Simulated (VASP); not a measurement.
# PbAu2 (Fd-3m) in VASP: notebook

PbAu2 is run at these levels: PBEsol+D3(BJ); tasks: single point, relaxation of cell and atoms.

Everything below comes from runs of VASP 6.6.1. Logs are shortened: lines on timing, memory, paths and dates and some standing lists are left out, and cuts for length are marked.

## (1) The cell of the first run

It takes space group Fd-3m (No. 227, cubic). The conventional cell has a = 7.852 Å, b = 7.852 Å, c = 7.852 Å, α = 90.00°, β = 90.00°, γ = 90.00°. Within 4.3 Å of Pb (site symmetry -43m) lie 12 Au at 3.26 Å and 4 Pb at 3.40 Å. Within 3.7 Å of Au (site symmetry -3m) lie 6 Au at 2.78 Å and 6 Pb at 3.26 Å.

## (2) Single point, PBEsol+D3(BJ)

Contents of INCAR:

```
  ALGO = Fast
  EDIFF = 1E-7
  ENCUT = 520
  GGA = PS
  ISIF = 2
  ISMEAR = 0
  IVDW = 12
  LASPH = True
  LCHARG = False
  LREAL = False
  LWAVE = False
  NBANDS = 45
  NELM = 100
  PREC = Accurate
  SIGMA = 0.01
```

Contents of KPOINTS:

```
k-points
0
Gamma
  8 8 8
```

Contents of POSCAR:

```
PbAu2
1.0
    0.0000000000      3.9258710255      3.9258710255
    3.9258710255      0.0000000000      3.9258710255
    3.9258710255      3.9258710255      0.0000000000
Pb Au
2 4
Direct
    0.0000000000      0.0000000000      0.0000000000
    0.2500000000      0.2500000000      0.2500000000
    0.6250000000      0.6250000000      0.6250000000
    0.1250000000      0.6250000000      0.6250000000
    0.6250000000      0.6250000000      0.1250000000
    0.6250000000      0.1250000000      0.6250000000
```

Potentials or basis: VASP PAW PBE potentials, release 64 (Pb_d, Au).

The run is started by

```bash
$ cat potpaw_PBE.64/Pb_d/POTCAR potpaw_PBE.64/Au/POTCAR > POTCAR
$ mpirun -np 1 vasp_std > vasp.out
```

OUTCAR:

```text
EDIFF = 1E-7
   ENCUT = 520
   GGA = PS
   ISIF = 2
   ISMEAR = 0
   IVDW = 12
   LASPH = True
   LREAL = False
   NELM = 100
   PREC = Accurate
 IVDW          = 12

 ion  position               nearest neighbor table
   1  0.000  0.000  0.000-   3 3.26   5 3.26   6 3.26   3 3.26   4 3.26   5 3.26   3 3.26   4 3.26
                             6 3.26   4 3.26   5 3.26   6 3.26   2 3.40   2 3.40   2 3.40   2 3.40
   2  0.250  0.250  0.250-   4 3.26   5 3.26   6 3.26   3 3.26   4 3.26   6 3.26   3 3.26   4 3.26
                             5 3.26   3 3.26   5 3.26   6 3.26   1 3.40   1 3.40   1 3.40   1 3.40
   3  0.625  0.625  0.625-   4 2.78   5 2.78   6 2.78   5 2.78   6 2.78   4 2.78   1 3.26   2 3.26
                             1 3.26   2 3.26   1 3.26   2 3.26
   4  0.125  0.625  0.625-   3 2.78   5 2.78   6 2.78   3 2.78   5 2.78   6 2.78   2 3.26   1 3.26
                             1 3.26   2 3.26   2 3.26   1 3.26
   5  0.625  0.625  0.125-   3 2.78   3 2.78   4 2.78   6 2.78   6 2.78   4 2.78   1 3.26   2 3.26
                             1 3.26   2 3.26   1 3.26   2 3.26
   6  0.625  0.125  0.625-   3 2.78   5 2.78   3 2.78   4 2.78   5 2.78   4 2.78   2 3.26   1 3.26
                             2 3.26   2 3.26   1 3.26   1 3.26

  LATTYP: Found a face centered cubic cell.
 ALAT       =     7.8517420510

  Lattice vectors:

 A1 = (   0.0000000000,   3.9258710255,   3.9258710255)
 A2 = (   3.9258710255,   0.0000000000,   3.9258710255)
 A3 = (   3.9258710255,   3.9258710255,   0.0000000000)

Analysis of symmetry for initial positions (statically):
=====================================================================
 Subroutine PRICEL returns:
 Original cell was already a primitive cell.

 Routine SETGRP: Setting up the symmetry group for a
 face centered cubic supercell.

 Subroutine GETGRP returns: Found 48 space group operations
 (whereof 24 operations were pure point group operations)
 out of a pool of 48 trial point group operations.

The static configuration has the point symmetry T_d .
 The point group associated with its full space group is O_h .

Analysis of symmetry for dynamics (positions and initial velocities):
=====================================================================
 Subroutine PRICEL returns:
 Original cell was already a primitive cell.

 Routine SETGRP: Setting up the symmetry group for a
 face centered cubic supercell.

 Subroutine GETGRP returns: Found 48 space group operations
 (whereof 24 operations were pure point group operations)
 out of a pool of 48 trial point group operations.

The dynamic configuration has the point symmetry T_d .
 The point group associated with its full space group is O_h .

 Subroutine INISYM returns: Found 48 space group operations
 (whereof 24 operations are pure point group operations),
 and found     1 'primitive' translations

----------------------------------------------------------------------------------------

                                     Primitive cell

  volume of cell :     121.0147

  direct lattice vectors                    reciprocal lattice vectors
     0.000000000  3.925871025  3.925871025    -0.127360272  0.127360272  0.127360272
     3.925871025  0.000000000  3.925871025     0.127360272 -0.127360272  0.127360272
     3.925871025  3.925871025  0.000000000     0.127360272  0.127360272 -0.127360272

  length of vectors
     5.552020048  5.552020048  5.552020048     0.220594461  0.220594461  0.220594461

  position of ions in fractional coordinates (direct lattice)
     0.000000000  0.000000000  0.000000000
     0.250000000  0.250000000  0.250000000
     0.625000000  0.625000000  0.625000000
     0.125000000  0.625000000  0.625000000
     0.625000000  0.625000000  0.125000000
     0.625000000  0.125000000  0.625000000

  ion indices of the primitive-cell ions
   primitive index   ion index
                 1           1
                 2           2
                 3           3
                 4           4
                 5           5
                 6           6

----------------------------------------------------------------------------------------

 KPOINTS: k-points

Automatic generation of k-mesh.
 Grid dimensions read from file:
 generate k-points for:    8    8    8

 Generating k-lattice:

  Cartesian coordinates                     Fractional coordinates (reciprocal lattice)
    -0.015920034  0.015920034  0.015920034     0.125000000  0.000000000  0.000000000
     0.015920034 -0.015920034  0.015920034     0.000000000  0.125000000  0.000000000
     0.015920034  0.015920034 -0.015920034     0.000000000  0.000000000  0.125000000

  Length of vectors
     0.027574308  0.027574308  0.027574308

  Shift w.r.t. Gamma in fractional coordinates (k-lattice)
     0.000000000  0.000000000  0.000000000

 Subroutine IBZKPT returns following result:
 ===========================================

 Found     29 irreducible k-points:

 Following reciprocal coordinates:
            Coordinates               Weight
  0.000000  0.000000  0.000000      1.000000
  0.125000  0.000000  0.000000      8.000000
  0.250000  0.000000  0.000000      8.000000
  0.375000  0.000000  0.000000      8.000000
  0.500000  0.000000  0.000000      4.000000
  0.125000  0.125000  0.000000      6.000000
[... 16 lines left out ...]
  0.500000  0.250000  0.125000     48.000000
 -0.375000  0.250000  0.125000     24.000000
 [... further k-points ...]
   k-points           NKPTS =     29   k-points in BZ     NKDIM =     29   number of bands    NBANDS=     45
   number of dos      NEDOS =    301   number of ions     NIONS =      6
   total plane-waves  NPLWV =  74088
   dimension x,y,z NGX =    42 NGY =   42 NGZ =   42
   dimension x,y,z NGXF=    84 NGYF=   84 NGZF=   84
   ions per type =               2   4
   NGX,Y,Z   is equivalent  to a cutoff of  12.58, 12.58, 12.58 a.u.
   NGXF,Y,Z  is equivalent  to a cutoff of  25.15, 25.15, 25.15 a.u.
 SYSTEM =  unknown system
   PREC   = accura    normal or accurate (medium, high low for compatibility)
   ISTART =      0    job   : 0-new  1-cont  2-samecut
   ICHARG =      2    charge: 1-file 2-atom 10-const
   ISPIN  =      1    spin polarized calculation?
   LNONCOLLINEAR =      F non collinear calculations
   LSORBIT =      F    spin-orbit coupling
   LASPH  =      T    aspherical Exc in radial PAW
   ENCUT  =  520.0 eV  38.22 Ry    6.18 a.u.  10.32 10.32 10.32*2*pi/ulx,y,z
   NELM   =    100;   NELMIN=  2; NELMDL= -5     # of ELM steps
   EDIFF  = 0.1E-06   stopping-criterion for ELM
   LREAL  =      F    real-space projection
   EDIFFG = 0.1E-05   stopping-criterion for IOM
   NSW    =      0    number of steps for IOM
   IBRION =     -1    ionic relax: 0-MD 1-quasi-New 2-CG
   NFREE  =      0    steps in history (QN), initial steepest desc. (CG)
   ISIF   =      2    stress and relaxation
   ISYM   =      2    0-nonsym 1-usesym 2-fastsym
   POTIM  = 0.5000    time-step for ionic-motion
   TEBEG  =    0.0;   TEEND  =   0.0 temperature during run
   PSTRESS=    0.0 pullay stress
   NELECT =      72.0000    total number of electrons
   NUPDOWN=      -1.0000    fix difference up-down
   EMIN   =  10.00;   EMAX   =-10.00  energy-range for DOS
   EFERMI =   0.00;   METHOD = LEGACY
   ISMEAR =     0;   SIGMA  =   0.01  broadening in eV -4-tet -1-fermi 0-gaus
   EFERMI_NEDOS =   21; number of points for ismear=-14 and -15
   IALGO  =     68    algorithm
   IMIX   =      4    mixing-type and parameters
     AMIX     =   0.40;   BMIX     =  1.00
     AMIX_MAG =   1.60;   BMIX_MAG =  1.00
  volume/ion in A,a.u.               =      20.17       136.11
  Fermi-wavevector in a.u.,A,eV,Ry     =   1.376912  2.601987 25.795118  1.895888
  Thomas-Fermi vector in A             =   2.502114
   LORBIT       =      0    0 simple, 1 ext, 2 COOP (PROOUT), +10 PAW based schemes
   GGA     = PS    functional components
   LHFCALC =     F    Hartree Fock is set to
   AEXX    =    0.0000 exact exchange contribution
   IVDW    =    12    specifies the selected vdW correction
   LEPSILON=     F    determine dielectric tensor
   LRPA    =     F    only Hartree local field effects (RPA)
 non-spin polarized calculation
 RMM-DIIS sequential band-by-band and
 Gauss-broadening in eV      SIGMA  =   0.01
  energy-cutoff  :      520.00
  volume of cell :      121.01
 maximum number of plane-waves:      3287
 NGX is ok and might be reduce to    42
   NGX = 21   NGY = 21   NGZ = 21

 number of electron      71.9999996 magnetization

 Free energy of the ion-electron system (eV)
  ---------------------------------------------------
  ext. energy  EPLUGINS =         0.00000000
  ---------------------------------------------------
  free energy    TOTEN  =       -23.95906319 eV

  energy without entropy =      -23.95881283  energy(sigma->0) =      -23.95893801

 E-fermi :   8.9463     XC(G=0): -12.0715

 val. band max:        8.9433073789   @ k =  -0.2500   0.3750   0.1250
 cond. band min:       8.9629926736   @ k =  -0.1250   0.1250   0.0000
 fundamental gap:      0.0196852947
 Fermi energy:         8.9462657661

 k-point     1 :       0.0000    0.0000    0.0000
  band No.  band energies     occupation
      1      -7.8842      2.00000
      2      -7.8842      2.00000
      3      -7.8842      2.00000
      4      -7.8587      2.00000
      5      -7.8587      2.00000
      6      -7.6992      2.00000
[... 37 lines left out ...]
     44      13.0117      0.00000
     45      13.0117      0.00000

 k-point     2 :       0.1250    0.0000    0.0000
  band No.  band energies     occupation
      1      -7.8911      2.00000
      2      -7.8911      2.00000
      3      -7.8811      2.00000
      4      -7.8501      2.00000
      5      -7.8501      2.00000
      6      -7.7124      2.00000
[... 37 lines left out ...]
     44      13.7342      0.00000
     45      13.7849      0.00000

 k-point     3 :       0.2500    0.0000    0.0000
  band No.  band energies     occupation
      1      -7.8981      2.00000
      2      -7.8981      2.00000
      3      -7.8763      2.00000
      4      -7.8395      2.00000
      5      -7.8395      2.00000
      6      -7.7238      2.00000
[... 37 lines left out ...]
     44      15.0818      0.00000
     45      15.0818      0.00000

 k-point     4 :       0.3750    0.0000    0.0000
  band No.  band energies     occupation
      1      -7.8994      2.00000
      2      -7.8994      2.00000
      3      -7.8758      2.00000
      4      -7.8363      2.00000
      5      -7.8363      2.00000
      6      -7.7288      2.00000
[... 901 lines left out ...]
     44      14.8515      0.00000
     45      15.3165      0.00000

 k-point    23 :       0.5000    0.2500    0.1250
  band No.  band energies     occupation
      1      -7.9153      2.00000
      2      -7.9084      2.00000
      3      -7.8591      2.00000
      4      -7.8278      2.00000
      5      -7.8066      2.00000
      6      -7.7670      2.00000
[... 37 lines left out ...]
     44      15.3299      0.00000
     45      16.0341      0.00000

 k-point    24 :      -0.3750    0.2500    0.1250
  band No.  band energies     occupation
      1      -7.9197      2.00000
      2      -7.9091      2.00000
      3      -7.8523      2.00000
      4      -7.8216      2.00000
      5      -7.8094      2.00000
      6      -7.7636      2.00000
[... 37 lines left out ...]
     44      16.1478      0.00000
     45      16.2794      0.00000

 [... further k-points ...]

------------------------ aborting loop because EDIFF is reached ----------------------------------------

 Edisp (eV)   -3.46196

 E8    (eV) :    -2.4110

  FORCE on cell =-STRESS in cart. coord.  units (eV):
  Direction    XX          YY          ZZ          XY          YZ          ZX
  --------------------------------------------------------------------------------------
  -------------------------------------------------------------------------------------
  Total      -0.14622    -0.14622    -0.14622     0.00000     0.00000    -0.00000
  in kB      -1.93593    -1.93593    -1.93593     0.00000     0.00000    -0.00000
  external pressure =       -1.94 kB  Pullay stress =        0.00 kB

 VOLUME and BASIS-vectors are now :
 -----------------------------------------------------------------------------
  energy-cutoff  :      520.00
  volume of cell :      121.01
      direct lattice vectors                 reciprocal lattice vectors
     0.000000000  3.925871025  3.925871025    -0.127360272  0.127360272  0.127360272
     3.925871025  0.000000000  3.925871025     0.127360272 -0.127360272  0.127360272
     3.925871025  3.925871025  0.000000000     0.127360272  0.127360272 -0.127360272

 POSITION                                       TOTAL-FORCE (eV/Angst)
 -----------------------------------------------------------------------------------
      0.00000      0.00000      0.00000        -0.000000     -0.000000     -0.000000
      1.96294      1.96294      1.96294         0.000000      0.000000      0.000000
      4.90734      4.90734      4.90734        -0.000000     -0.000000     -0.000000
      4.90734      2.94440      2.94440        -0.000000     -0.000000     -0.000000
      2.94440      2.94440      4.90734        -0.000000     -0.000000     -0.000000
      2.94440      4.90734      2.94440        -0.000000     -0.000000     -0.000000
 -----------------------------------------------------------------------------------
    total drift:                                0.000000      0.000000      0.000000

  FREE ENERGIE OF THE ION-ELECTRON SYSTEM (eV)
  ---------------------------------------------------
  free  energy   TOTEN  =       -27.4210256703 eV

  energy  without entropy=      -27.4207753081  energy(sigma->0) =      -27.42090049
```

It took 1.8 min on 1 thread of Intel Xeon 6975P-C (Granite Rapids), shared host; peak memory 0.34 GiB.

What came out:

```
Free energy                : -27.4210 eV
Pressure                   : -0.2 GPa
Band gap on the k mesh     : zero (bands 36 and 37 overlap by 0.04 eV)
Dispersion energy per atom : -0.577 eV
```

Levels at points of the mesh, in eV from the Fermi level:
```
           k point  band 33  band 34  band 35  band 36  band 37  band 38  band 39  band 40
(0.00, 0.00, 0.00)    -1.43    -1.12    -1.12    -1.12     0.31     1.41     1.41     1.41
(0.50, 0.00, 0.00)    -2.09    -1.43    -1.08    -1.08     1.42     1.42     1.74     3.92
(0.50, 0.50, 0.00)    -3.02    -3.02    -0.87    -0.87     2.87     2.87     4.24     4.24
```

Caveat: the PAW data sets were made with another functional, which shifts forces and pressure a little; spin-orbit coupling is left out, which moves the levels of the heavy elements.

## (3) Relaxation of cell and atoms, PBEsol+D3(BJ)

This run uses another cell than the first one, of 20.75 Å³/atom.

Contents of INCAR:

```
SYSTEM = PbAu2
  PREC = Accurate
  ENCUT = 600
  EDIFF = 1E-7
  ISMEAR = 0
  SIGMA = 0.01
  LREAL = .False.
  LASPH = .True.
  NELM = 80
  ALGO = Fast
  ISIF = 3
  LWAVE = .False.
  LCHARG = .False.
  GGA = PS
  IVDW = 12
  IBRION = 2
  NSW = 80
  EDIFFG = -0.005
```

Contents of KPOINTS:

```
Automatic mesh
0
Gamma
  8 8 8
  0 0 0
```

POSCAR, as its differences from that of step 2:

```diff
@@ -2,5 +2,5 @@
 1.0
-    0.0000000000      3.9258710255      3.9258710255
-    3.9258710255      0.0000000000      3.9258710255
-    3.9258710255      3.9258710255      0.0000000000
+    0.0000000000      3.9635000000      3.9635000000
+    3.9635000000      0.0000000000      3.9635000000
+    3.9635000000      3.9635000000      0.0000000000
 Pb Au
```

Potentials or basis: VASP PAW PBE potentials, release 64 (Pb_d, Au).

The run is started by

```bash
$ cat potpaw_PBE.64/Pb_d/POTCAR potpaw_PBE.64/Au/POTCAR > POTCAR
$ mpirun -np 1 vasp_std > vasp.out
```

Wall time 7.1 min (1 thread of Intel Xeon 6975P-C (Granite Rapids), shared host); peak memory 0.44 GiB.

It converged, with:

| Quantity | Value |
| --- | --- |
| Free energy | -27.4211 eV |
| Relaxed volume | 20.15 Å³/atom |
| Relaxed cell | a = 5.550 Å, b = 5.550 Å, c = 5.550 Å, α = 60.00°, β = 60.00°, γ = 60.00° |
| Space group after relaxing (to 0.1 Å) | Fd-3m (No. 227) |
| Energy gained by relaxing | 6.3 meV/atom |
| Ionic steps | 3 |
| Pressure after relaxing | 0.0 GPa |
| Band gap on the k mesh | zero (bands 36 and 37 overlap by 0.05 eV) |
| Dispersion energy per atom | -0.578 eV |

The path:
```csv
step,energy change (eV),largest force (eV/Å),pressure (GPa),volume (Å³)
1,0.0000,0.0000,-3.24,124.53
2,0.0084,0.0000,4.13,117.12
3,-0.0379,0.0000,0.03,120.89
```

Final structure:
```
CELL_PARAMETERS angstrom
0.00000 3.92457 3.92457
3.92457 0.00000 3.92457
3.92457 3.92457 0.00000
ATOMIC_POSITIONS crystal
Pb 0.00000 0.00000 0.00000
Pb 0.25000 0.25000 0.25000
Au 0.62500 0.62500 0.62500
Au 0.12500 0.62500 0.62500
Au 0.62500 0.62500 0.12500
Au 0.62500 0.12500 0.62500
```

Levels at points of the mesh, in eV from the Fermi level:
```tsv
k point	band 34	band 35	band 36	band 37	band 38	band 39
(0.00, 0.00, 0.00)	-1.12	-1.12	-1.12	0.31	1.41	1.41
(0.50, 0.00, 0.00)	-1.43	-1.08	-1.08	1.42	1.42	1.74
(0.50, 0.50, 0.00)	-3.02	-0.87	-0.87	2.87	2.87	4.25
```

Caveat: the PAW data sets were made with another functional, which shifts forces and pressure a little; spin-orbit coupling is left out, which moves the levels of the heavy elements.
